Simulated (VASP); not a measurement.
# YSi2Os2 (I4/mmm) in VASP: a series of runs

Runs on YSi2Os2. Level: r2SCAN. Tasks: single point, relaxation of cell and atoms.

Everything below comes from runs of VASP 6.6.1. Logs are shortened: lines on timing, memory, paths and dates and some standing lists are left out, and cuts for length are marked.

### 1 The cell of the first run

Symmetry: I4/mmm, No. 139, tetragonal system. The conventional cell has a = 4.195 Å, b = 4.195 Å, c = 9.678 Å, α = 90.00°, β = 90.00°, γ = 90.00°. Y (site symmetry 4/mmm) has 8 Os at 3.20 Å and 10 Si at 3.23 to 3.57 Å and 4 Y at 4.20 Å within 4.2 Å. Within 3.3 Å of Si (site symmetry 4mm) lie 4 Os at 2.39 Å and 1 Si at 2.54 Å and 4 Y at 3.23 Å. Os (site symmetry -4m2) has 4 Si at 2.39 Å and 4 Os at 2.97 Å and 4 Y at 3.20 Å within 3.3 Å.

### 2 Single point, r2SCAN

Contents of POSCAR:

```
YSi2Os2
1.0
   -2.0975730700      2.0975730700      4.8390159800
    2.0975730700     -2.0975730700      4.8390159800
    2.0975730700      2.0975730700     -4.8390159800
Y Si Os
1 2 2
Direct
    0.0000000000      0.0000000000      0.0000000000
    0.3689427249      0.3689427249      0.0000000000
    0.6310572751      0.6310572751      0.0000000000
    0.7500000000      0.2500000000      0.5000000000
    0.2500000000      0.7500000000      0.5000000000
```

Contents of INCAR.step1:

```
PREC     = Accurate       # precision mode
ENCUT    = 520            # plane-wave cutoff, eV
ISMEAR   = -1             # smearing method
SIGMA    = 0.1            # smearing width, eV
LREAL    = False          # projectors in reciprocal space
LASPH    = True           # aspherical terms in the spheres
NELM     = 80             # most SCF steps
NBANDS   = 26             # bands
GGA      = PE             # functional
ALGO     = Normal         # electronic algorithm
EDIFF    = 1E-4           # SCF threshold, eV
LWAVE    = True           # write WAVECAR
LCHARG   = False          # write CHGCAR
```

Contents of INCAR.step2:

```
PREC     = Accurate       # precision mode
ENCUT    = 520            # plane-wave cutoff, eV
EDIFF    = 1E-6           # SCF threshold, eV
ISMEAR   = -1             # smearing method
SIGMA    = 0.1            # smearing width, eV
LREAL    = False          # projectors in reciprocal space
LASPH    = True           # aspherical terms in the spheres
NELM     = 80             # most SCF steps
ALGO     = Normal         # electronic algorithm
ISIF     = 2              # what is computed and relaxed
LWAVE    = False          # write WAVECAR
LCHARG   = False          # write CHGCAR
METAGGA  = R2SCAN         # meta-GGA
LMIXTAU  = True         
NBANDS   = 26             # bands
ISTART   = 1
```

Contents of KPOINTS:

```
regular mesh
0
Gamma
  11 11 11
```

Potentials or basis: VASP PAW PBE potentials, release 64 (Y_sv, Si, Os).

Run with:

```
$ cat potpaw_PBE.64/Y_sv/POTCAR potpaw_PBE.64/Si/POTCAR potpaw_PBE.64/Os/POTCAR > POTCAR
$ cp INCAR.step1 INCAR
$ mpirun -np 1 vasp_std > vasp.out
$ cp INCAR.step2 INCAR
$ mpirun -np 1 vasp_std > vasp.out
```

OUTCAR:

```text
PREC = Accurate
   ENCUT = 520
   EDIFF = 1E-6
   ISMEAR = -1
   LREAL = False
   LASPH = True
   NELM = 80
   ISIF = 2
   METAGGA = R2SCAN
   ISTART = 1

 ion  position               nearest neighbor table
   1  0.000  0.000  0.000-   4 3.20   5 3.20   4 3.20   5 3.20   4 3.20   5 3.20   4 3.20   5 3.20
                             2 3.23   3 3.23   3 3.23   2 3.23   3 3.23   2 3.23   3 3.23   2 3.23
   2  0.369  0.369  0.000-   4 2.39   5 2.39   5 2.39   4 2.39   3 2.54   1 3.23   1 3.23   1 3.23
                             1 3.23   1 3.57
   3  0.631  0.631  0.000-   5 2.39   4 2.39   4 2.39   5 2.39   2 2.54   1 3.23   1 3.23   1 3.23
                             1 3.23   1 3.57
   4  0.750  0.250  0.500-   2 2.39   3 2.39   2 2.39   3 2.39   5 2.97   5 2.97   5 2.97   5 2.97
                             1 3.20   1 3.20   1 3.20   1 3.20
   5  0.250  0.750  0.500-   2 2.39   3 2.39   2 2.39   3 2.39   4 2.97   4 2.97   4 2.97   4 2.97
                             1 3.20   1 3.20   1 3.20   1 3.20

  LATTYP: Found a body centered tetragonal cell.
 ALAT       =     4.1951461400
 C/A-ratio  =     2.3069594329

  Lattice vectors:

 A1 = (  -2.0975730700,   2.0975730700,   4.8390159800)
 A2 = (   2.0975730700,  -2.0975730700,   4.8390159800)
 A3 = (   2.0975730700,   2.0975730700,  -4.8390159800)

Analysis of symmetry for initial positions (statically):
=====================================================================
 Subroutine PRICEL returns:
 Original cell was already a primitive cell.

 Routine SETGRP: Setting up the symmetry group for a
 body centered tetragonal supercell.

 Subroutine GETGRP returns: Found 16 space group operations
 (whereof 16 operations were pure point group operations)
 out of a pool of 16 trial point group operations.

The static configuration has the point symmetry D_4h.

Analysis of symmetry for dynamics (positions and initial velocities):
=====================================================================
 Subroutine PRICEL returns:
 Original cell was already a primitive cell.

 Routine SETGRP: Setting up the symmetry group for a
 body centered tetragonal supercell.

 Subroutine GETGRP returns: Found 16 space group operations
 (whereof 16 operations were pure point group operations)
 out of a pool of 16 trial point group operations.

The dynamic configuration has the point symmetry D_4h.

 Subroutine INISYM returns: Found 16 space group operations
 (whereof 16 operations are pure point group operations),
 and found     1 'primitive' translations

----------------------------------------------------------------------------------------

                                     Primitive cell

  volume of cell :      85.1631

  direct lattice vectors                    reciprocal lattice vectors
    -2.097573070  2.097573070  4.839015980     0.000000000  0.238370719  0.103326792
     2.097573070 -2.097573070  4.839015980     0.238370719  0.000000000  0.103326792
     2.097573070  2.097573070 -4.839015980     0.238370719  0.238370719  0.000000000

  length of vectors
     5.675887703  5.675887703  5.675887703     0.259801897  0.259801897  0.337107103

  position of ions in fractional coordinates (direct lattice)
     0.000000000  0.000000000  0.000000000
     0.368942725  0.368942725  0.000000000
     0.631057275  0.631057275  0.000000000
     0.750000000  0.250000000  0.500000000
     0.250000000  0.750000000  0.500000000

  ion indices of the primitive-cell ions
   primitive index   ion index
                 1           1
                 2           2
                 3           3
                 4           4
                 5           5

----------------------------------------------------------------------------------------

 KPOINTS: regular mesh

Automatic generation of k-mesh.
 Grid dimensions read from file:
 generate k-points for:   11   11   11

 Generating k-lattice:

  Cartesian coordinates                     Fractional coordinates (reciprocal lattice)
     0.000000000  0.021670065  0.009393345     0.090909091 -0.000000000  0.000000000
     0.021670065  0.000000000  0.009393345    -0.000000000  0.090909091  0.000000000
     0.021670065  0.021670065  0.000000000     0.000000000  0.000000000  0.090909091

  Length of vectors
     0.023618354  0.023618354  0.030646100

  Shift w.r.t. Gamma in fractional coordinates (k-lattice)
     0.000000000  0.000000000  0.000000000

 Subroutine IBZKPT returns following result:
 ===========================================

 Found    126 irreducible k-points:

 Following reciprocal coordinates:
            Coordinates               Weight
  0.000000  0.000000  0.000000      1.000000
  0.090909  0.000000  0.000000      8.000000
  0.181818  0.000000  0.000000      8.000000
  0.272727  0.000000  0.000000      8.000000
  0.363636 -0.000000  0.000000      8.000000
  0.454545  0.000000  0.000000      8.000000
[... 16 lines left out ...]
 -0.272727  0.181818  0.000000     16.000000
 -0.181818  0.181818  0.000000      4.000000
 [... further k-points ...]
   k-points           NKPTS =    126   k-points in BZ     NKDIM =    126   number of bands    NBANDS=     26
   number of dos      NEDOS =    301   number of ions     NIONS =      5
   total plane-waves  NPLWV =  74088
   dimension x,y,z NGX =    42 NGY =   42 NGZ =   42
   dimension x,y,z NGXF=    84 NGYF=   84 NGZF=   84
   ions per type =               1   2   2
   NGX,Y,Z   is equivalent  to a cutoff of  12.30, 12.30, 12.30 a.u.
   NGXF,Y,Z  is equivalent  to a cutoff of  24.60, 24.60, 24.60 a.u.
 SYSTEM =  unknown system
   PREC   = accura    normal or accurate (medium, high low for compatibility)
   ISTART =      1    job   : 0-new  1-cont  2-samecut
   ICHARG =      0    charge: 1-file 2-atom 10-const
   ISPIN  =      1    spin polarized calculation?
   LNONCOLLINEAR =      F non collinear calculations
   LSORBIT =      F    spin-orbit coupling
   LASPH  =      T    aspherical Exc in radial PAW
   ENCUT  =  520.0 eV  38.22 Ry    6.18 a.u.  10.55 10.55 10.55*2*pi/ulx,y,z
   NELM   =     80;   NELMIN=  2; NELMDL=  0     # of ELM steps
   EDIFF  = 0.1E-05   stopping-criterion for ELM
   LREAL  =      F    real-space projection
   EDIFFG = 0.1E-04   stopping-criterion for IOM
   NSW    =      0    number of steps for IOM
   IBRION =     -1    ionic relax: 0-MD 1-quasi-New 2-CG
   NFREE  =      0    steps in history (QN), initial steepest desc. (CG)
   ISIF   =      2    stress and relaxation
   ISYM   =      2    0-nonsym 1-usesym 2-fastsym
   POTIM  = 0.5000    time-step for ionic-motion
   TEBEG  =    0.0;   TEEND  =   0.0 temperature during run
   PSTRESS=    0.0 pullay stress
   NELECT =      35.0000    total number of electrons
   NUPDOWN=      -1.0000    fix difference up-down
   EMIN   =  10.00;   EMAX   =-10.00  energy-range for DOS
   EFERMI =   0.00;   METHOD = LEGACY
   ISMEAR =    -1;   SIGMA  =   0.10  broadening in eV -4-tet -1-fermi 0-gaus
   EFERMI_NEDOS =   21; number of points for ismear=-14 and -15
   IALGO  =     38    algorithm
   IMIX   =      4    mixing-type and parameters
     AMIX     =   0.40;   BMIX     =  1.00
     AMIX_MAG =   1.60;   BMIX_MAG =  1.00
  volume/ion in A,a.u.               =      17.03       114.94
  Fermi-wavevector in a.u.,A,eV,Ry     =   1.217158  2.300096 20.156685  1.481475
  Thomas-Fermi vector in A             =   2.352488
   LORBIT       =      0    0 simple, 1 ext, 2 COOP (PROOUT), +10 PAW based schemes
   METAGGA = R2SCAN    functional components
   LHFCALC =     F    Hartree Fock is set to
   AEXX    =    0.0000 exact exchange contribution
   IVDW    =     0    specifies the selected vdW correction
   LEPSILON=     F    determine dielectric tensor
   LRPA    =     F    only Hartree local field effects (RPA)
 non-spin polarized calculation
  energy-cutoff  :      520.00
  volume of cell :       85.16
 maximum number of plane-waves:      2307
   NGX = 21   NGY = 21   NGZ = 21

 number of electron      35.0000000 magnetization

 Free energy of the ion-electron system (eV)
  ---------------------------------------------------
  ext. energy  EPLUGINS =         0.00000000
  ---------------------------------------------------
  free energy    TOTEN  =      -147.87441532 eV

  energy without entropy =     -147.78793758  energy(sigma->0) =     -147.83117645

 E-fermi :   7.1037     XC(G=0): -12.5061

 val. band max:        7.0972821879   @ k =  -0.3636  -0.3636   0.2727
 cond. band min:       7.1081739485   @ k =  -0.1818   0.1818   0.0000
 fundamental gap:      0.0108917606
 Fermi energy:         7.1037401909

 k-point     1 :       0.0000    0.0000    0.0000
  band No.  band energies     occupation
      1     -36.9030      2.00000
      2     -16.2618      2.00000
      3     -16.2618      2.00000
      4     -16.1714      2.00000
      5      -4.5370      2.00000
      6      -1.0911      2.00000
[... 18 lines left out ...]
     25      12.3522      0.00000
     26      12.5627      0.00000

 k-point     2 :       0.0909    0.0000    0.0000
  band No.  band energies     occupation
      1     -36.9028      2.00000
      2     -16.2683      2.00000
      3     -16.2610      2.00000
      4     -16.1714      2.00000
      5      -4.4399      2.00000
      6      -1.0889      2.00000
[... 18 lines left out ...]
     25      12.2803      0.00000
     26      12.7458      0.00000

 k-point     3 :       0.1818    0.0000    0.0000
  band No.  band energies     occupation
      1     -36.9020      2.00000
      2     -16.2856      2.00000
      3     -16.2589      2.00000
      4     -16.1716      2.00000
      5      -4.1594      2.00000
      6      -1.0953      2.00000
[... 572 lines left out ...]
 k-point    23 :      -0.2727    0.1818    0.0000
  band No.  band energies     occupation
      1     -36.9002      2.00000
      2     -16.3050      2.00000
      3     -16.2784      2.00000
      4     -16.1676      2.00000
      5      -3.5659      2.00000
      6      -0.7656      2.00000
[... 18 lines left out ...]
     25      12.6394      0.00000
     26      12.9289      0.00000

 k-point    24 :      -0.1818    0.1818    0.0000
  band No.  band energies     occupation
      1     -36.9012      2.00000
      2     -16.2858      2.00000
      3     -16.2790      2.00000
      4     -16.1685      2.00000
      5      -3.9148      2.00000
      6      -0.8258      2.00000
[... 18 lines left out ...]
     25      12.5503      0.00000
     26      12.9674      0.00000

 [... further k-points ...]

------------------------ aborting loop because EDIFF is reached ----------------------------------------

  FORCE on cell =-STRESS in cart. coord.  units (eV):
  Direction    XX          YY          ZZ          XY          YZ          ZX
  --------------------------------------------------------------------------------------
  -------------------------------------------------------------------------------------
  Total       -1.5457387     -1.5457387     -1.6384849      0.0000000      0.0000000     -0.0000000
  in kB      -29.0800686    -29.0800686    -30.8249065      0.0000000      0.0000000     -0.0000000
  external PRESSURE =     -29.6616812 kB  Pullay stress =       0.0000000 kB

 VOLUME and BASIS-vectors are now :
 -----------------------------------------------------------------------------
  energy-cutoff  :      520.00
  volume of cell :       85.16
      direct lattice vectors                 reciprocal lattice vectors
    -2.097573070  2.097573070  4.839015980     0.000000000  0.238370719  0.103326792
     2.097573070 -2.097573070  4.839015980     0.238370719  0.000000000  0.103326792
     2.097573070  2.097573070 -4.839015980     0.238370719  0.238370719  0.000000000

 POSITION                                       TOTAL-FORCE (eV/Angst)
 -----------------------------------------------------------------------------------
      0.00000      0.00000      0.00000         0.000000      0.000000     -0.000000
      0.00000      0.00000      3.57064        -0.000000     -0.000000      0.060494
      0.00000      0.00000      6.10739        -0.000000     -0.000000     -0.060494
      0.00000      2.09757      2.41951         0.000000      0.000000      0.000000
      2.09757      0.00000      2.41951         0.000000      0.000000      0.000000
 -----------------------------------------------------------------------------------
    total drift:                               -0.000000     -0.000000     -0.000000

  FREE ENERGIE OF THE ION-ELECTRON SYSTEM (eV)
  ---------------------------------------------------
  free  energy   TOTEN  =      -147.8744153199 eV

  energy  without entropy=     -147.7879375807  energy(sigma->0) =     -147.83117645
```

Run time: 12 min. Hardware: 1 thread of Intel Xeon 6975P-C (Granite Rapids), shared host; peak memory 0.51 GiB.

What came out:

```yaml
Free_energy: -147.8744 eV
Pressure: -3.0 GPa
Largest_force: 0.060 eV/Å
Band_gap_on_the_k_mesh: zero (an odd number of electrons rules out a gap without spin polarisation)
```

Forces in eV/Å, atoms in the order of the input:
```
Y    0.000  0.000  0.000
Si   0.000  0.000  0.060
Si   0.000  0.000 -0.060
Os   0.000  0.000  0.000
Os   0.000  0.000  0.000
```

Caveat: the PAW data sets were made with another functional, which shifts forces and pressure a little; spin-orbit coupling is left out, which moves the levels of the heavy elements.

(Part 1 of 2 ends here.)
